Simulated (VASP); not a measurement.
## Tb: a series over U

Aim: follow the moments and the gap of Tb as U grows. The start is a cell from a database of measured crystal structures.

Main program and level: VASP 6.6.1; PBE, spin-polarised from a ferromagnetic start; plane waves and PAW (Tb), in the first sound run; inputs show where later runs differ.

## 1. The starting structure

Symmetry: P6_3/mmc, No. 194, hexagonal system. Conventional cell: a = 3.601 Å, b = 3.601 Å, c = 5.694 Å, α = 90.00°, β = 90.00°, γ = 120.00°. Tb has 12 Tb at 3.53 to 3.60 Å nearest.

## 2. Series over U, start order fm, U 0

U penalises partly filled orbitals; repeating the run over U shows how far moments and gap depend on it.

File INCAR:

```
SYSTEM = Tb
PREC = Accurate
ENCUT = 410
EDIFF = 1E-06
NELM = 150
ISMEAR = 1
SIGMA = 0.1
LREAL = .FALSE.
ALGO = Normal
GGA = PE
NBANDS = 30
ISPIN = 2
MAGMOM = 6 6
LASPH = .TRUE.
LMAXMIX = 6
AMIX = 0.2
BMIX = 1E-04
AMIX_MAG = 0.8
BMIX_MAG = 1E-04
LORBIT = 11
LWAVE = .FALSE.
LCHARG = .FALSE.
NEDOS = 1200
```

File POSCAR:

```
Tb
1.0
    3.6010000000      0.0000000000      0.0000000000
   -1.8005000000      3.1185574790      0.0000000000
    0.0000000000      0.0000000000      5.6936000000
Tb
2
Direct
    0.6666666667      0.3333333333      0.7500000000
    0.3333333333      0.6666666667      0.2500000000
```

File KPOINTS:

```
Automatic mesh
0
Gamma
6 6 3
0 0 0
```

Potentials, in the order of the species: Tb (PBE family, release 64).

Started as:

```
$ mpirun -np 1 vasp_std
```

The program printed:

```text
[banner, memory and clock lines left out]
running    1 mpi-ranks, on    1 nodes
 distrk:  each k-point on    1 cores,    1 groups
 distr:  one band on    1 cores,    1 groups

 POSCAR found type information on POSCAR Tb
 POSCAR found :  1 types and       2 ions
 LDA part: xc-table for (Slater+PW92), standard interpolation
 POSCAR, INCAR and KPOINTS ok, starting setup
 FFT: planning ... GRIDC
 FFT: planning ... GRID_SOFT
 FFT: planning ... GRID
 WAVECAR not read
 entering main loop
       N       E                     dE             d eps       ncg     rms          rms(c)
DAV:   1     0.242517491769E+03    0.24252E+03   -0.11562E+04  2272   0.475E+03
DAV:   2     0.317807745444E+02   -0.21074E+03   -0.19231E+03  2208   0.384E+02
DAV:   3    -0.961764351786E+01   -0.41398E+02   -0.38970E+02  2570   0.144E+02
DAV:   4    -0.160294803211E+02   -0.64118E+01   -0.63352E+01  3272   0.520E+01
DAV:   5    -0.170477261391E+02   -0.10182E+01   -0.10166E+01  3144   0.174E+01    0.681E+01
DAV:   6    -0.244783576761E+02   -0.74306E+01   -0.68018E+01  2160   0.165E+02    0.117E+02
DAV:   7    -0.184377205500E+02    0.60406E+01   -0.12846E+01  2166   0.378E+01    0.609E+01
DAV:   8    -0.222144041227E+02   -0.37767E+01   -0.11107E+01  2508   0.392E+01    0.819E+01
DAV:   9    -0.185497490518E+02    0.36647E+01   -0.27186E+00  2506   0.279E+01    0.321E+01
DAV:  10    -0.187690958343E+02   -0.21935E+00   -0.94253E-01  3066   0.143E+01    0.232E+01
DAV:  11    -0.190816320378E+02   -0.31254E+00   -0.20050E+00  2702   0.164E+01    0.201E+01
DAV:  12    -0.190823988081E+02   -0.76677E-03   -0.16931E-01  3016   0.954E+00    0.126E+01
DAV:  13    -0.190117310644E+02    0.70668E-01   -0.13868E-01  2934   0.600E+00    0.881E+00
DAV:  14    -0.190936295140E+02   -0.81898E-01   -0.54231E-01  3256   0.453E+00    0.921E+00
DAV:  15    -0.190555114124E+02    0.38118E-01   -0.47902E-02  2796   0.178E+00    0.951E+00
DAV:  16    -0.190167716057E+02    0.38740E-01   -0.83509E-03  3002   0.114E+00    0.832E+00
DAV:  17    -0.190117752050E+02    0.49964E-02   -0.41026E-02  2630   0.491E+00    0.630E+00
DAV:  18    -0.190315319758E+02   -0.19757E-01   -0.14812E-02  2978   0.166E+00    0.400E+00
DAV:  19    -0.190301330351E+02    0.13989E-02   -0.64801E-03  3240   0.942E-01    0.348E+00
DAV:  20    -0.190315386017E+02   -0.14056E-02   -0.54768E-03  3178   0.865E-01    0.302E+00
DAV:  21    -0.190269951887E+02    0.45434E-02   -0.38779E-02  2904   0.140E+00    0.252E+00
DAV:  22    -0.190449917787E+02   -0.17997E-01   -0.97180E-03  2870   0.103E+00    0.211E+00
DAV:  23    -0.190508679781E+02   -0.58762E-02   -0.15574E-03  2954   0.983E-01    0.141E+00
DAV:  24    -0.190523356459E+02   -0.14677E-02   -0.98974E-04  2988   0.446E-01    0.105E+00
DAV:  25    -0.190527111064E+02   -0.37546E-03   -0.15244E-03  2808   0.575E-01    0.527E-01
DAV:  26    -0.190532311256E+02   -0.52002E-03   -0.37563E-04  3266   0.150E-01    0.574E-01
DAV:  27    -0.190533488740E+02   -0.11775E-03   -0.30902E-05  2938   0.652E-02    0.532E-01
DAV:  28    -0.190534496633E+02   -0.10079E-03   -0.83190E-05  2632   0.150E-01    0.401E-01
DAV:  29    -0.190535595064E+02   -0.10984E-03   -0.47642E-04  2782   0.310E-01    0.233E-01
DAV:  30    -0.190536145381E+02   -0.55032E-04   -0.76199E-05  3026   0.196E-01    0.146E-01
DAV:  31    -0.190536278504E+02   -0.13312E-04   -0.19436E-05  2528   0.544E-02    0.111E-01
DAV:  32    -0.190536306555E+02   -0.28051E-05   -0.10384E-05  2516   0.716E-02    0.562E-02
DAV:  33    -0.190536317312E+02   -0.10758E-05   -0.16377E-05  1980   0.576E-02    0.408E-02
DAV:  34    -0.190536334993E+02   -0.17680E-05   -0.28021E-06  1816   0.404E-02    0.184E-02
DAV:  35    -0.190536336299E+02   -0.13058E-06   -0.12391E-06  1264   0.185E-02
   1 F= -.19053634E+02 E0= -.19052589E+02  d E =-.313470E-02  mag=    12.0713
```

Wall time 1.8 min (1 MPI rank of Intel Xeon Platinum 8124M at 3.00GHz (Skylake/Cascade Lake), shared host); peak memory 0.19 GiB.

Lines that name or quote the potential files are left out of all logs, and their timing lines are given in words.

From OUTCAR (step 2):

```text
ion  position               nearest neighbor table
   1  0.667  0.333  0.750-   2 3.53   2 3.53   2 3.53   2 3.53   2 3.53   2 3.53
   2  0.333  0.667  0.250-   1 3.53   1 3.53   1 3.53   1 3.53   1 3.53   1 3.53

  LATTYP: Found a hexagonal cell.
 ALAT       =     3.6010000000
 C/A-ratio  =     1.5811163566

 Subroutine GETGRP returns: Found 24 space group operations
 (whereof 12 operations were pure point group operations)

The static configuration has the point symmetry D_3d.
 The point group associated with its full space group is D_6h.

 Found     14 irreducible k-points:

   k-points           NKPTS =     14   k-points in BZ     NKDIM =     14   number of bands    NBANDS=     30

   dimension x,y,z NGX =    24 NGY =   24 NGZ =   40
   dimension x,y,z NGXF=    48 NGYF=   48 NGZF=   80

   ENCUT  =  410.0 eV  30.13 Ry    5.49 a.u.   5.95  5.95  9.40*2*pi/ulx,y,z

   NELECT =      38.0000    total number of electrons

 k-points in reciprocal lattice and weights: Automatic mesh
   0.00000000  0.00000000  0.00000000       0.009
   0.16666667 -0.00000000  0.00000000       0.056
   0.33333333  0.00000000  0.00000000       0.056
   0.50000000 -0.00000000  0.00000000       0.028
   0.16666667  0.16666667  0.00000000       0.056
   0.33333333  0.16666667  0.00000000       0.111
   0.33333333  0.33333333  0.00000000       0.019
   0.00000000  0.00000000  0.33333333       0.019
   0.16666667 -0.00000000  0.33333333       0.111
[...]
0.33333333  0.16666667  0.33333333       0.222
   0.33333333  0.33333333  0.33333333       0.037

 average (electrostatic) potential at core
       1 -41.9104       2 -41.9104

 E-fermi :   2.8565

 spin component 1
 k-point     1 :       0.0000    0.0000    0.0000
  band No.  band energies     occupation
    ...
     20      -0.9790      1.00000
     21      -0.9681      1.00000
     22      -0.7155      1.00000
     23      -0.6063      1.00000
     24       0.7264      1.00000
     25       4.1906     -0.00000
     26       4.6362     -0.00000
     27       4.6362     -0.00000
     28       4.9668      0.00000
     29       5.3210      0.00000
    ...

 k-point     2 :       0.1667   -0.0000    0.0000
  band No.  band energies     occupation
    ...
     20      -0.9552      1.00000
     21      -0.9440      1.00000
     22      -0.6998      1.00000
     23      -0.5992      1.00000
     24       1.3286      1.00000
     25       3.4364     -0.00000
     26       3.6936     -0.00000
     27       4.7237     -0.00000
     28       5.2352      0.00000
     29       5.2892      0.00000
    ...

 k-point     3 :       0.3333    0.0000    0.0000
  band No.  band energies     occupation
    ...
     21      -0.6610      1.00000
     22      -0.5885      1.00000
     23       0.0361      1.00000
     24       1.8134      1.00000
     25       2.3047      1.00000
     26       3.0975     -0.00172
     27       4.5145     -0.00000
     28       4.5812     -0.00000
     29       4.6098     -0.00000
     30       7.0829      0.00000

 k-point     4 :       0.5000   -0.0000    0.0000
  band No.  band energies     occupation
    ...
     21      -0.6304      1.00000
     22      -0.5909      1.00000
     23       1.0125      1.00000
     24       1.4429      1.00000
     25       1.8447      1.00000
     26       3.0317     -0.01635
     27       4.2952     -0.00000
     28       4.3740     -0.00000
     29       5.1103      0.00000
     30       8.5537      0.00000

 k-point     5 :       0.1667    0.1667    0.0000
  band No.  band energies     occupation
    ...
     21      -0.6724      1.00000
     22      -0.5906      1.00000
     23      -0.3409      1.00000
     24       2.1504      1.00000
     25       2.6278      1.00284
     26       2.8859      0.26317
     27       4.3169     -0.00000
     28       4.3404     -0.00000
     29       5.0708      0.00000
     30       6.2292      0.00000

 k-point     6 :       0.3333    0.1667    0.0000
  band No.  band energies     occupation
    ...
     22      -0.5903      1.00000
     23       1.1470      1.00000
     24       1.9906      1.00000
     25       2.0270      1.00000
     26       2.7628      1.01729
     27       4.0072     -0.00000
     28       4.4266     -0.00000
     29       4.9620      0.00000
     30       7.4355      0.00000

  Total       -0.3172413     -0.3172413      0.0678135      0.0000000      0.0000000     -0.0000000
  in kB       -7.9494400     -7.9494400      1.6992720      0.0000000      0.0000000     -0.0000000
  external PRESSURE =      -4.7332027 kB  Pullay stress =       0.0000000 kB

  energy-cutoff  :      410.00
  volume of cell :       63.94
      direct lattice vectors                 reciprocal lattice vectors
     3.601000000  0.000000000  0.000000000     0.277700639  0.160330539  0.000000000
    -1.800500000  3.118557479  0.000000000     0.000000000  0.320661077  0.000000000
     0.000000000  0.000000000  5.693600000     0.000000000  0.000000000  0.175635802

 POSITION                                       TOTAL-FORCE (eV/Angst)
 -----------------------------------------------------------------------------------
      1.80050      1.03952      4.27020        -0.000000      0.000000      0.000000
     -0.00000      2.07904      1.42340         0.000000      0.000000      0.000000
 -----------------------------------------------------------------------------------
    total drift:                               -0.000000      0.000000     -0.000000

  FREE ENERGIE OF THE ION-ELECTRON SYSTEM (eV)
  ---------------------------------------------------
  free  energy   TOTEN  =       -19.0536336299 eV

  energy  without entropy=      -19.0504989259  energy(sigma->0) =      -19.05258873

 total charge
# of ion       s       p       d       f       tot
--------------------------------------------------
    1        2.087   5.593   0.514   8.113  16.307
    2        2.087   5.593   0.514   8.113  16.307
--------------------------------------------------
tot          4.174  11.187   1.028  16.226  32.615

 magnetization (x)
# of ion       s       p       d       f       tot
--------------------------------------------------
    1        0.002  -0.042   0.104   5.687   5.751
    2        0.002  -0.042   0.104   5.687   5.751
--------------------------------------------------
tot          0.004  -0.085   0.208  11.375  11.502

[... 6 further parts left out ...]
```

The magnetic state follows from one typed start and may not be the lowest. The k-mesh is coarse for a metal.

Numbers from this step:

```yaml
electronic_cycles: 35
electrons: 38
free_energy_toten: -19.05 eV
energy_at_zero_smearing: -19.05 eV
fermi_energy: 2.857 eV
moment_of_the_cell_from_the_last_line_of_the_log: 12.07 μB
metallic: yes
```

Spin moment in the PAW sphere by atom:

```
atom  spin moment in the PAW sphere (μB)
 Tb1                                5.75
 Tb2                                5.75
```

Energy at zero smearing: -19.05259 eV.

## 3. Series over U, start order AFM, U 0

This step: PBE, spin-polarised from an antiferromagnetic start; plane waves and PAW (Tb) (VASP 6.6.1).

INCAR: that of step 2 with these lines changed.

```diff
@@ -12,3 +12,3 @@
 ISPIN = 2
-MAGMOM = 6 6
+MAGMOM = 6 -6
 LASPH = .TRUE.
```

POSCAR is that of step 2.

KPOINTS is that of step 2.

Started as:

```
$ mpirun -np 1 vasp_std
```

The program printed:

```text
[... set-up lines as in an earlier step ...]
 entering main loop
       N       E                     dE             d eps       ncg     rms          rms(c)
DAV:   1     0.234419316549E+03    0.23442E+03   -0.11514E+04  2326   0.466E+03
DAV:   2     0.305848874286E+02   -0.20383E+03   -0.19017E+03  2050   0.396E+02
DAV:   3    -0.914233880219E+01   -0.39727E+02   -0.37526E+02  2402   0.143E+02
DAV:   4    -0.166517164917E+02   -0.75094E+01   -0.74394E+01  3316   0.540E+01
DAV:   5    -0.174619023785E+02   -0.81019E+00   -0.80790E+00  3144   0.174E+01    0.672E+01
DAV:   6    -0.242435473038E+02   -0.67816E+01   -0.10105E+02  2002   0.175E+02    0.102E+02
DAV:   7    -0.185060270097E+02    0.57375E+01   -0.38671E+01  2152   0.476E+01    0.509E+01
DAV:   8    -0.203541125885E+02   -0.18481E+01   -0.15187E+01  2842   0.365E+01    0.595E+01
DAV:   9    -0.180821419659E+02    0.22720E+01   -0.93072E+00  2530   0.401E+01    0.302E+01
DAV:  10    -0.185954942630E+02   -0.51335E+00   -0.55140E-01  3312   0.683E+00    0.286E+01
DAV:  11    -0.190227570404E+02   -0.42726E+00   -0.34190E-01  2890   0.549E+00    0.129E+01
DAV:  12    -0.190240980659E+02   -0.13410E-02   -0.19249E+00  2664   0.970E+00    0.106E+01
DAV:  13    -0.190553913786E+02   -0.31293E-01   -0.21030E-01  3034   0.587E+00    0.330E+00
DAV:  14    -0.190659816867E+02   -0.10590E-01   -0.12136E-01  3248   0.240E+00    0.645E+00
DAV:  15    -0.190727668214E+02   -0.67851E-02   -0.18007E-02  2876   0.946E-01    0.618E+00
DAV:  16    -0.190489778676E+02    0.23789E-01   -0.37269E-03  2580   0.888E-01    0.615E+00
DAV:  17    -0.190694182687E+02   -0.20440E-01   -0.91278E-03  2392   0.245E+00    0.552E+00
DAV:  18    -0.190844297953E+02   -0.15012E-01   -0.60002E-02  2760   0.391E+00    0.468E+00
DAV:  19    -0.190862898472E+02   -0.18601E-02   -0.11968E-02  3116   0.102E+00    0.419E+00
DAV:  20    -0.190760215284E+02    0.10268E-01   -0.17627E-02  2588   0.138E+00    0.243E+00
DAV:  21    -0.190806623027E+02   -0.46408E-02   -0.50689E-03  2668   0.756E-01    0.165E+00
DAV:  22    -0.190817951712E+02   -0.11329E-02   -0.37993E-03  2450   0.144E+00    0.108E+00
DAV:  23    -0.190815105975E+02    0.28457E-03   -0.35014E-04  3104   0.198E-01    0.664E-01
DAV:  24    -0.190820265768E+02   -0.51598E-03   -0.79905E-04  2572   0.655E-01    0.250E-01
DAV:  25    -0.190822674286E+02   -0.24085E-03   -0.41838E-04  2756   0.181E-01    0.236E-01
DAV:  26    -0.190822749817E+02   -0.75531E-05   -0.59831E-05  3208   0.624E-02    0.188E-01
DAV:  27    -0.190822741375E+02    0.84424E-06   -0.28366E-05  2392   0.512E-02    0.118E-01
DAV:  28    -0.190822798051E+02   -0.56677E-05   -0.61693E-05  2616   0.132E-01    0.445E-02
DAV:  29    -0.190822840865E+02   -0.42814E-05   -0.10402E-05  2134   0.529E-02    0.380E-02
DAV:  30    -0.190822837749E+02    0.31159E-06   -0.44921E-06  1666   0.242E-02
   1 F= -.19082284E+02 E0= -.19079927E+02  d E =-.707145E-02  mag=     0.0000
```

It took 90 s on 1 MPI rank; peak memory 0.19 GiB.

Parts of OUTCAR (step 3):

```text
 Found     14 irreducible k-points:

   NELECT =      38.0000    total number of electrons

 E-fermi :   2.8605

 spin component 1
 k-point     1 :       0.0000    0.0000    0.0000
  band No.  band energies     occupation
    ...
     15      -0.8560      1.00000
     16      -0.7198      1.00000
     17       0.9647      1.00000
     18       2.7359      1.03539
     19       2.7380      1.03546
     20       3.1519     -0.00015
     21       3.1519     -0.00015
     22       3.5631     -0.00000
     23       3.5632     -0.00000
     24       3.8286     -0.00000
    ...

 k-point     2 :       0.1667   -0.0000    0.0000
  band No.  band energies     occupation
    ...
     15      -0.8316      1.00000
     16      -0.7092      1.00000
     17       1.5617      1.00000
     18       2.7421      1.03519
     19       2.7459      1.03440
     20       3.1082     -0.00128
     21       3.1733     -0.00004
     22       3.4965     -0.00000
     23       3.5783     -0.00000
     24       3.7484     -0.00000
    ...

 k-point     3 :       0.3333    0.0000    0.0000
  band No.  band energies     occupation
    ...
     16       0.2865      1.00000
     17       2.0252      1.00000
     18       2.4660      1.00000
     19       2.8233      0.79187
     20       2.8450      0.62966
     21       3.2027     -0.00001
     22       3.2270     -0.00000
     23       3.3560     -0.00000
     24       3.5796     -0.00000
     25       3.6182     -0.00000
    ...

 k-point     4 :       0.5000   -0.0000    0.0000
  band No.  band energies     occupation
    ...
     15      -0.6702      1.00000
     16       1.2116      1.00000
     17       1.7352      1.00000
     18       2.0505      1.00000
     19       2.8525      0.56756
     20       2.8956      0.22215
     21       3.1585     -0.00010
     22       3.2639     -0.00000
     23       3.2747     -0.00000
     24       3.5712     -0.00000
    ...

  Total       -0.3592175     -0.3592175     -0.0417213      0.0000000      0.0000000      0.0000000
  in kB       -9.0012793     -9.0012793     -1.0454526      0.0000000      0.0000000      0.0000000
  external PRESSURE =      -6.3493370 kB  Pullay stress =       0.0000000 kB

 POSITION                                       TOTAL-FORCE (eV/Angst)
 -----------------------------------------------------------------------------------
      1.80050      1.03952      4.27020         0.000000     -0.000000      0.000000
     -0.00000      2.07904      1.42340        -0.000000      0.000000      0.000000
 -----------------------------------------------------------------------------------
    total drift:                               -0.000000      0.000000     -0.000000

  FREE ENERGIE OF THE ION-ELECTRON SYSTEM (eV)
  ---------------------------------------------------
  free  energy   TOTEN  =       -19.0822837749 eV

  energy  without entropy=      -19.0752123223  energy(sigma->0) =      -19.07992662

 total charge
# of ion       s       p       d       f       tot
--------------------------------------------------
    1        2.087   5.593   0.514   8.116  16.309
    2        2.087   5.593   0.514   8.116  16.309
--------------------------------------------------
tot          4.174  11.186   1.027  16.232  32.619

 magnetization (x)
# of ion       s       p       d       f       tot
--------------------------------------------------
    1        0.006  -0.050   0.112   5.683   5.751
    2       -0.006   0.050  -0.112  -5.683  -5.751
--------------------------------------------------
tot          0.000   0.000   0.000   0.000   0.000

[... 9 parts as in an earlier step ...]

[... 4 further parts left out ...]
```

This step gave:

| Item | Value |
| --- | --- |
| electronic cycles | 30 |
| free energy (TOTEN) | -19.08 eV |
| energy at zero smearing | -19.08 eV |
| Fermi energy | 2.861 eV |

Spin moment in the PAW sphere by atom:

```
atom  spin moment in the PAW sphere (μB)
 Tb1                                5.75
 Tb2                               -5.75
```

Energy at zero smearing: -19.07993 eV.

The run ends at a pressure of -0.63 GPa.

[end of part 1 of 3]

[Lines on the potential files, build, host, timing and source positions are cut from VASP's logs without a mark.]

[Logs are printed without paths, hosts, clocks, repeated set-up lines and the standing remarks that a program may print on its own settings, such as how far it seeks lower states.]

[Hosts, paths, dates, database ids (printed as entryN), source tags and the programs' standing remarks are cut or masked in the printed files.]

[Runs that stopped without an error message from VASP are left out.]

[In band tables of VASP the shares of atoms and orbitals are scaled to a sum of 1 inside the atoms' spheres.]
